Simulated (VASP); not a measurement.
# YBRh3 (P1) in VASP: further runs

One crystal, YBRh3, is run at these levels: PBEsol; tasks: single point.

Everything below comes from runs of VASP 6.6.1. Logs are shortened: lines on timing, memory, paths and dates and some standing lists are left out, and cuts for length are marked.

## Step 1: The crystal as given

The typed cell holds 5 atoms: a = 4.164 Å, b = 4.164 Å, c = 4.164 Å, α = 90.00°, β = 90.00°, γ = 90.00°.

## Step 2: Single point, PBEsol

Contents of INCAR:

```
SYSTEM = YBRh3
  PREC = Accurate
  ENCUT = 520
  EDIFF = 1E-7
  ISMEAR = 0
  SIGMA = 0.1
  LREAL = .False.
  LASPH = .True.
  NELM = 100
  ALGO = Normal
  ISIF = 2
  LWAVE = .False.
  LCHARG = .True.
  GGA = PS
  LELF = .True.
  LVHAR = .True.
  NBANDS = 38
```

Contents of KPOINTS:

```
regular mesh
0
Gamma
  4 4 4
  0 0 0
```

Contents of POSCAR:

```
YBRh3
1.0
    4.1641000000      0.0000000000      0.0000000000
    0.0000000000      4.1641000000      0.0000000000
    0.0000000000      0.0000000000      4.1641000000
Y B Rh
1 1 3
Direct
    0.0038100000      0.9972500000      0.9890200000
    0.5076800000      0.4881100000      0.4596300000
    0.0200600000      0.4765300000      0.4618400000
    0.4963100000      0.9824829586      0.5141600000
    0.5208700000      0.5158400000      0.9844900000
```

Potentials or basis: VASP PAW PBE potentials, release 64 (Y_sv, B, Rh_pv).

Command:

```
$ cat potpaw_PBE.64/Y_sv/POTCAR potpaw_PBE.64/B/POTCAR potpaw_PBE.64/Rh_pv/POTCAR > POTCAR
$ mpirun -np 1 vasp_std > vasp.out
```

OUTCAR:

```text
SYSTEM = YBRh3
   PREC = Accurate
   ENCUT = 520
   EDIFF = 1E-7
   ISMEAR = 0
   LREAL = .False.
   LASPH = .True.
   NELM = 100
   ISIF = 2
   GGA = PS

 ion  position               nearest neighbor table
   1  0.004  0.997  0.989-   3 2.80   5 2.84   4 2.85   4 2.89   3 2.93   5 2.94   5 2.95   3 2.97
                             4 3.00   4 3.04   5 3.05   3 3.09
   2  0.508  0.488  0.460-   5 1.98   3 2.03   4 2.07   4 2.12   3 2.13   5 2.19
   3  0.020  0.477  0.462-   2 2.03   2 2.13   1 2.80   4 2.87   5 2.88   5 2.89   4 2.90   1 2.93
                             1 2.97   4 3.01   5 3.01   5 3.02   4 3.04   1 3.09
   4  0.496  0.982  0.514-   2 2.07   2 2.12   5 2.76   1 2.85   3 2.87   1 2.89   3 2.90   5 2.94
                             5 2.96   1 3.00   3 3.01   3 3.04   1 3.04   5 3.13
   5  0.521  0.516  0.984-   2 1.98   2 2.19   4 2.76   1 2.84   3 2.88   3 2.89   4 2.94   1 2.94
                             1 2.95   4 2.96   3 3.01   3 3.02   1 3.05   4 3.13

  LATTYP: Found a simple cubic cell.
 ALAT       =     4.1641000000

  Lattice vectors:

 A1 = (   4.1641000000,   0.0000000000,   0.0000000000)
 A2 = (   0.0000000000,   4.1641000000,   0.0000000000)
 A3 = (   0.0000000000,   0.0000000000,   4.1641000000)

Analysis of symmetry for initial positions (statically):
=====================================================================
 Subroutine PRICEL returns:
 Original cell was already a primitive cell.

 Routine SETGRP: Setting up the symmetry group for a
 simple cubic supercell.

 Subroutine GETGRP returns: Found  1 space group operations
 (whereof  1 operations were pure point group operations)
 out of a pool of 48 trial point group operations.

The static configuration has the point symmetry C_1 .

Analysis of symmetry for dynamics (positions and initial velocities):
=====================================================================
 Subroutine PRICEL returns:
 Original cell was already a primitive cell.

 Routine SETGRP: Setting up the symmetry group for a
 simple cubic supercell.

 Subroutine GETGRP returns: Found  1 space group operations
 (whereof  1 operations were pure point group operations)
 out of a pool of 48 trial point group operations.

The dynamic configuration has the point symmetry C_1 .

 Subroutine INISYM returns: Found  1 space group operations
 (whereof  1 operations are pure point group operations),
 and found     1 'primitive' translations

----------------------------------------------------------------------------------------

                                     Primitive cell

  volume of cell :      72.2044

  direct lattice vectors                    reciprocal lattice vectors
     4.164100000  0.000000000  0.000000000     0.240147931  0.000000000  0.000000000
     0.000000000  4.164100000  0.000000000     0.000000000  0.240147931  0.000000000
     0.000000000  0.000000000  4.164100000     0.000000000  0.000000000  0.240147931

  length of vectors
     4.164100000  4.164100000  4.164100000     0.240147931  0.240147931  0.240147931

  position of ions in fractional coordinates (direct lattice)
     0.003810000  0.997250000  0.989020000
     0.507680000  0.488110000  0.459630000
     0.020060000  0.476530000  0.461840000
     0.496310000  0.982482959  0.514160000
     0.520870000  0.515840000  0.984490000

  ion indices of the primitive-cell ions
   primitive index   ion index
                 1           1
                 2           2
                 3           3
                 4           4
                 5           5

----------------------------------------------------------------------------------------

 KPOINTS: regular mesh

Automatic generation of k-mesh.
 Grid dimensions read from file:
 generate k-points for:    4    4    4

 Generating k-lattice:

  Cartesian coordinates                     Fractional coordinates (reciprocal lattice)
     0.060036983  0.000000000  0.000000000     0.250000000  0.000000000  0.000000000
     0.000000000  0.060036983  0.000000000     0.000000000  0.250000000  0.000000000
     0.000000000  0.000000000  0.060036983     0.000000000  0.000000000  0.250000000

  Length of vectors
     0.060036983  0.060036983  0.060036983

  Shift w.r.t. Gamma in fractional coordinates (k-lattice)
     0.000000000  0.000000000  0.000000000

 Subroutine IBZKPT returns following result:
 ===========================================

 Found     36 irreducible k-points:

 Following reciprocal coordinates:
            Coordinates               Weight
  0.000000  0.000000  0.000000      1.000000
  0.250000  0.000000  0.000000      2.000000
  0.000000  0.250000  0.000000      2.000000
  0.000000  0.000000  0.250000      2.000000
  0.500000  0.000000  0.000000      1.000000
  0.000000  0.500000  0.000000      1.000000
[... 16 lines left out ...]
  0.250000  0.250000  0.250000      2.000000
 -0.250000  0.250000  0.250000      2.000000
 [... further k-points ...]
   k-points           NKPTS =     36   k-points in BZ     NKDIM =     36   number of bands    NBANDS=     38
   number of dos      NEDOS =    301   number of ions     NIONS =      5
   total plane-waves  NPLWV =  32768
   dimension x,y,z NGX =    32 NGY =   32 NGZ =   32
   dimension x,y,z NGXF=    64 NGYF=   64 NGZF=   64
   ions per type =               1   1   3
   NGX,Y,Z   is equivalent  to a cutoff of  12.78, 12.78, 12.78 a.u.
   NGXF,Y,Z  is equivalent  to a cutoff of  25.55, 25.55, 25.55 a.u.
 SYSTEM =  YBRh3
   PREC   = accura    normal or accurate (medium, high low for compatibility)
   ISTART =      0    job   : 0-new  1-cont  2-samecut
   ICHARG =      2    charge: 1-file 2-atom 10-const
   ISPIN  =      1    spin polarized calculation?
   LNONCOLLINEAR =      F non collinear calculations
   LSORBIT =      F    spin-orbit coupling
   LASPH  =      T    aspherical Exc in radial PAW
   ENCUT  =  520.0 eV  38.22 Ry    6.18 a.u.   7.74  7.74  7.74*2*pi/ulx,y,z
   NELM   =    100;   NELMIN=  2; NELMDL= -5     # of ELM steps
   EDIFF  = 0.1E-06   stopping-criterion for ELM
   LREAL  =      F    real-space projection
   EDIFFG = 0.1E-05   stopping-criterion for IOM
   NSW    =      0    number of steps for IOM
   IBRION =     -1    ionic relax: 0-MD 1-quasi-New 2-CG
   NFREE  =      0    steps in history (QN), initial steepest desc. (CG)
   ISIF   =      2    stress and relaxation
   ISYM   =      2    0-nonsym 1-usesym 2-fastsym
   POTIM  = 0.5000    time-step for ionic-motion
   TEBEG  =    0.0;   TEEND  =   0.0 temperature during run
   PSTRESS=    0.0 pullay stress
   NELECT =      59.0000    total number of electrons
   NUPDOWN=      -1.0000    fix difference up-down
   EMIN   =  10.00;   EMAX   =-10.00  energy-range for DOS
   EFERMI =   0.00;   METHOD = LEGACY
   ISMEAR =     0;   SIGMA  =   0.10  broadening in eV -4-tet -1-fermi 0-gaus
   EFERMI_NEDOS =   21; number of points for ismear=-14 and -15
   IALGO  =     38    algorithm
   IMIX   =      4    mixing-type and parameters
     AMIX     =   0.40;   BMIX     =  1.00
     AMIX_MAG =   1.60;   BMIX_MAG =  1.00
  volume/ion in A,a.u.               =      14.44        97.45
  Fermi-wavevector in a.u.,A,eV,Ry     =   1.530515  2.892255 31.871337  2.342477
  Thomas-Fermi vector in A             =   2.637988
   LORBIT       =      0    0 simple, 1 ext, 2 COOP (PROOUT), +10 PAW based schemes
   GGA     = PS    functional components
   LHFCALC =     F    Hartree Fock is set to
   AEXX    =    0.0000 exact exchange contribution
   IVDW    =     0    specifies the selected vdW correction
   LEPSILON=     F    determine dielectric tensor
   LRPA    =     F    only Hartree local field effects (RPA)
 non-spin polarized calculation
 Gauss-broadening in eV      SIGMA  =   0.10
  energy-cutoff  :      520.00
  volume of cell :       72.20
 maximum number of plane-waves:      1956
 NGX is ok and might be reduce to    32
   NGX = 15   NGY = 15   NGZ = 15

 number of electron      59.0000003 magnetization

 Free energy of the ion-electron system (eV)
  ---------------------------------------------------
  ext. energy  EPLUGINS =         0.00000000
  ---------------------------------------------------
  free energy    TOTEN  =       -41.95148931 eV

  energy without entropy =      -41.93976021  energy(sigma->0) =      -41.94562476

 E-fermi :   8.3693     XC(G=0): -12.8608

 val. band max:        8.3328454820   @ k =   0.2500   0.5000   0.2500
 cond. band min:       8.4199114165   @ k =   0.5000   0.5000   0.5000
 fundamental gap:      0.0870659346
 Fermi energy:         8.3692606946

 k-point     1 :       0.0000    0.0000    0.0000
  band No.  band energies     occupation
      1     -37.9998      2.00000
      2     -37.9765      2.00000
      3     -37.9386      2.00000
      4     -37.4788      2.00000
      5     -37.4712      2.00000
      6     -37.4667      2.00000
[... 30 lines left out ...]
     37      14.4311      0.00000
     38      15.9960      0.00000

 k-point     2 :       0.2500    0.0000    0.0000
  band No.  band energies     occupation
      1     -38.0037      2.00000
      2     -37.9566      2.00000
      3     -37.9331      2.00000
      4     -37.4945      2.00000
      5     -37.4750      2.00000
      6     -37.4689      2.00000
[... 30 lines left out ...]
     37      14.2769      0.00000
     38      15.5244      0.00000

 k-point     3 :       0.0000    0.2500    0.0000
  band No.  band energies     occupation
      1     -38.0003      2.00000
      2     -37.9748      2.00000
      3     -37.9173      2.00000
      4     -37.4947      2.00000
      5     -37.4773      2.00000
      6     -37.4734      2.00000
[... 30 lines left out ...]
     37      14.2982      0.00000
     38      15.6340      0.00000

 k-point     4 :       0.0000    0.0000    0.2500
  band No.  band energies     occupation
      1     -37.9976      2.00000
      2     -37.9710      2.00000
      3     -37.9236      2.00000
      4     -37.4955      2.00000
      5     -37.4812      2.00000
      6     -37.4771      2.00000
[... 30 lines left out ...]
     37      14.3073      0.00000
     38      15.6279      0.00000
[... 703 lines left out ...]
      4     -37.5760      2.00000
      5     -37.5089      2.00000
      6     -37.4678      2.00000
[... 30 lines left out ...]
     37      12.9020      0.00000
     38      14.8021      0.00000

 k-point    23 :       0.2500    0.2500    0.2500
  band No.  band energies     occupation
      1     -38.0616      2.00000
      2     -37.9226      2.00000
      3     -37.8784      2.00000
      4     -37.5336      2.00000
      5     -37.5214      2.00000
      6     -37.5014      2.00000
[... 30 lines left out ...]
     37      14.2168      0.00000
     38      15.8527      0.00000

 k-point    24 :      -0.2500    0.2500    0.2500
  band No.  band energies     occupation
      1     -38.0624      2.00000
      2     -37.9193      2.00000
      3     -37.8810      2.00000
      4     -37.5306      2.00000
      5     -37.5222      2.00000
      6     -37.5034      2.00000
[... 30 lines left out ...]
     37      14.2384      0.00000
     38      15.8383      0.00000

 [... further k-points ...]
[... 5 lines left out ...]
  --------------------------------------------------------------------------------------
  -------------------------------------------------------------------------------------
  Total       -0.3996045     -0.5464733      0.2942076      0.0255642     -0.3285389     -0.0516876
  in kB       -8.8670163    -12.1259577      6.5283127      0.5672563     -7.2901075     -1.1469211
  external PRESSURE =      -4.8215538 kB  Pullay stress =       0.0000000 kB

 VOLUME and BASIS-vectors are now :
 -----------------------------------------------------------------------------
  energy-cutoff  :      520.00
  volume of cell :       72.20
      direct lattice vectors                 reciprocal lattice vectors
     4.164100000  0.000000000  0.000000000     0.240147931  0.000000000  0.000000000
     0.000000000  4.164100000  0.000000000     0.000000000  0.240147931  0.000000000
     0.000000000  0.000000000  4.164100000     0.000000000  0.000000000  0.240147931

 POSITION                                       TOTAL-FORCE (eV/Angst)
 -----------------------------------------------------------------------------------
      0.01587      4.15265      4.11838         0.166019     -0.069708     -0.071293
      2.11403      2.03254      1.91395         0.567308     -0.310257      1.040529
      0.08353      1.98432      1.92315        -0.873399      0.589119      1.005549
      2.06668      4.09116      2.14101         0.486715      0.640171     -0.910347
      2.16895      2.14801      4.09951        -0.346644     -0.849325     -1.064437
 -----------------------------------------------------------------------------------
    total drift:                               -0.000134     -0.000063      0.000034

  FREE ENERGIE OF THE ION-ELECTRON SYSTEM (eV)
  ---------------------------------------------------
  free  energy   TOTEN  =       -41.9514893147 eV

  energy  without entropy=      -41.9397602059  energy(sigma->0) =      -41.94562476
```

Wall time 34 s (1 thread of Intel Xeon 6975P-C (Granite Rapids), shared host); peak memory 0.24 GiB.

What came out:

```
Free energy            : -41.9515 eV
Pressure               : -0.5 GPa
Largest force          : 1.456 eV/Å
Band gap on the k mesh : none (metal or under the smearing width)
```

Forces on the atoms (eV/Å):
```
Y    0.166 -0.070 -0.071
B    0.567 -0.310  1.041
Rh  -0.873  0.589  1.006
Rh   0.487  0.640 -0.910
Rh  -0.347 -0.849 -1.064
```

Levels at points of the mesh, in eV from the Fermi level:
```tsv
k point	band 27	band 28	band 29	band 30	band 31	band 32	band 33	band 34
(0.00, 0.00, 0.00)	-0.42	-0.24	0.19	0.33	0.37	0.65	3.76	3.82
(0.50, 0.00, 0.00)	-1.16	-1.08	-0.62	0.21	1.89	1.94	3.24	3.89
(0.00, 0.50, 0.00)	-1.19	-1.11	-0.75	0.26	1.74	1.90	3.25	3.70
(0.00, 0.00, 0.50)	-1.21	-1.15	-0.75	0.27	1.90	1.92	3.25	3.80
(0.50, 0.50, 0.00)	-1.35	-1.13	-1.07	-0.34	1.49	1.54	3.08	3.27
(0.00, 0.50, 0.50)	-1.38	-1.00	-0.88	-0.48	1.45	1.52	3.08	3.19
(0.50, 0.00, 0.50)	-1.36	-1.03	-1.01	-0.40	1.51	1.55	3.06	3.24
(0.50, 0.50, 0.50)	0.05	0.08	0.12	1.51	1.55	1.61	2.20	2.26
```

Caveat: the k mesh is coarse (spacing up to 0.38 Å⁻¹), so the values aren't converged; the PAW data sets were made with another functional, which shifts forces and pressure a little.

## Step 3: Single point, PBEsol

Contents of INCAR:

```
ALGO = Normal ; EDIFF = 1E-6
ENCUT = 520 ; GGA = PS
ISIF = 2 ; ISMEAR = 0
LASPH = True ; LCHARG = False
LREAL = False ; LWAVE = False
NBANDS = 38 ; NELM = 100
PREC = Accurate ; SIGMA = 0.1
```

Contents of KPOINTS:

```
k-points
0
Gamma
  4 4 4
```

Changes to POSCAR since step 2:

```diff
@@ -11,3 +11,3 @@
     0.0200600000      0.4765300000      0.4618400000
-    0.4963100000      0.9824829586      0.5141600000
+    0.4963100000      0.9728770414      0.5141600000
     0.5208700000      0.5158400000      0.9844900000
```

Potentials or basis: VASP PAW PBE potentials, release 64 (Y_sv, B, Rh_pv).

Command:

```
$ cat potpaw_PBE.64/Y_sv/POTCAR potpaw_PBE.64/B/POTCAR potpaw_PBE.64/Rh_pv/POTCAR > POTCAR
$ mpirun -np 1 vasp_std > vasp.out
```

It took 31 s on 1 thread of Intel Xeon 6975P-C (Granite Rapids), shared host; peak memory 0.24 GiB.

Results (log left out):

* Free energy: -41.9119 eV
* Pressure: -0.1 GPa
* Largest force: 1.702 eV/Å
* Band gap on the k mesh: none (metal or under the smearing width)

Forces in eV/Å, atoms in the order of the input:
```
Y    0.164 -0.088 -0.071
B    0.569 -0.746  1.029
Rh  -0.873  0.475  1.010
Rh   0.480  1.344 -0.927
Rh  -0.340 -0.985 -1.040
```

Stress tensor (GPa, compression positive):
```
-0.89  0.21 -0.11
 0.21 -0.49 -0.73
-0.11 -0.73  1.03
```

Levels at points of the mesh, in eV from the Fermi level:
```
           k point  band 28  band 29  band 30  band 31  band 32  band 33
(0.00, 0.00, 0.00)    -0.28     0.19     0.32     0.39     0.70     3.75
(0.50, 0.00, 0.00)    -1.05    -0.63     0.18     1.90     1.94     3.25
(0.00, 0.50, 0.00)    -1.11    -0.74     0.26     1.74     1.89     3.24
(0.00, 0.00, 0.50)    -1.13    -0.76     0.27     1.90     1.93     3.25
(0.50, 0.50, 0.00)    -1.12    -1.08    -0.34     1.49     1.54     3.06
(0.00, 0.50, 0.50)    -1.02    -0.86    -0.49     1.42     1.54     3.09
(0.50, 0.00, 0.50)    -1.02    -0.95    -0.40     1.50     1.55     3.04
(0.50, 0.50, 0.50)     0.07     0.12     1.50     1.56     1.62     2.19
```

Caveat: the k mesh is coarse (spacing up to 0.38 Å⁻¹), so the values aren't converged; the PAW data sets were made with another functional, which shifts forces and pressure a little.

(Continued in part 2 of 2.)
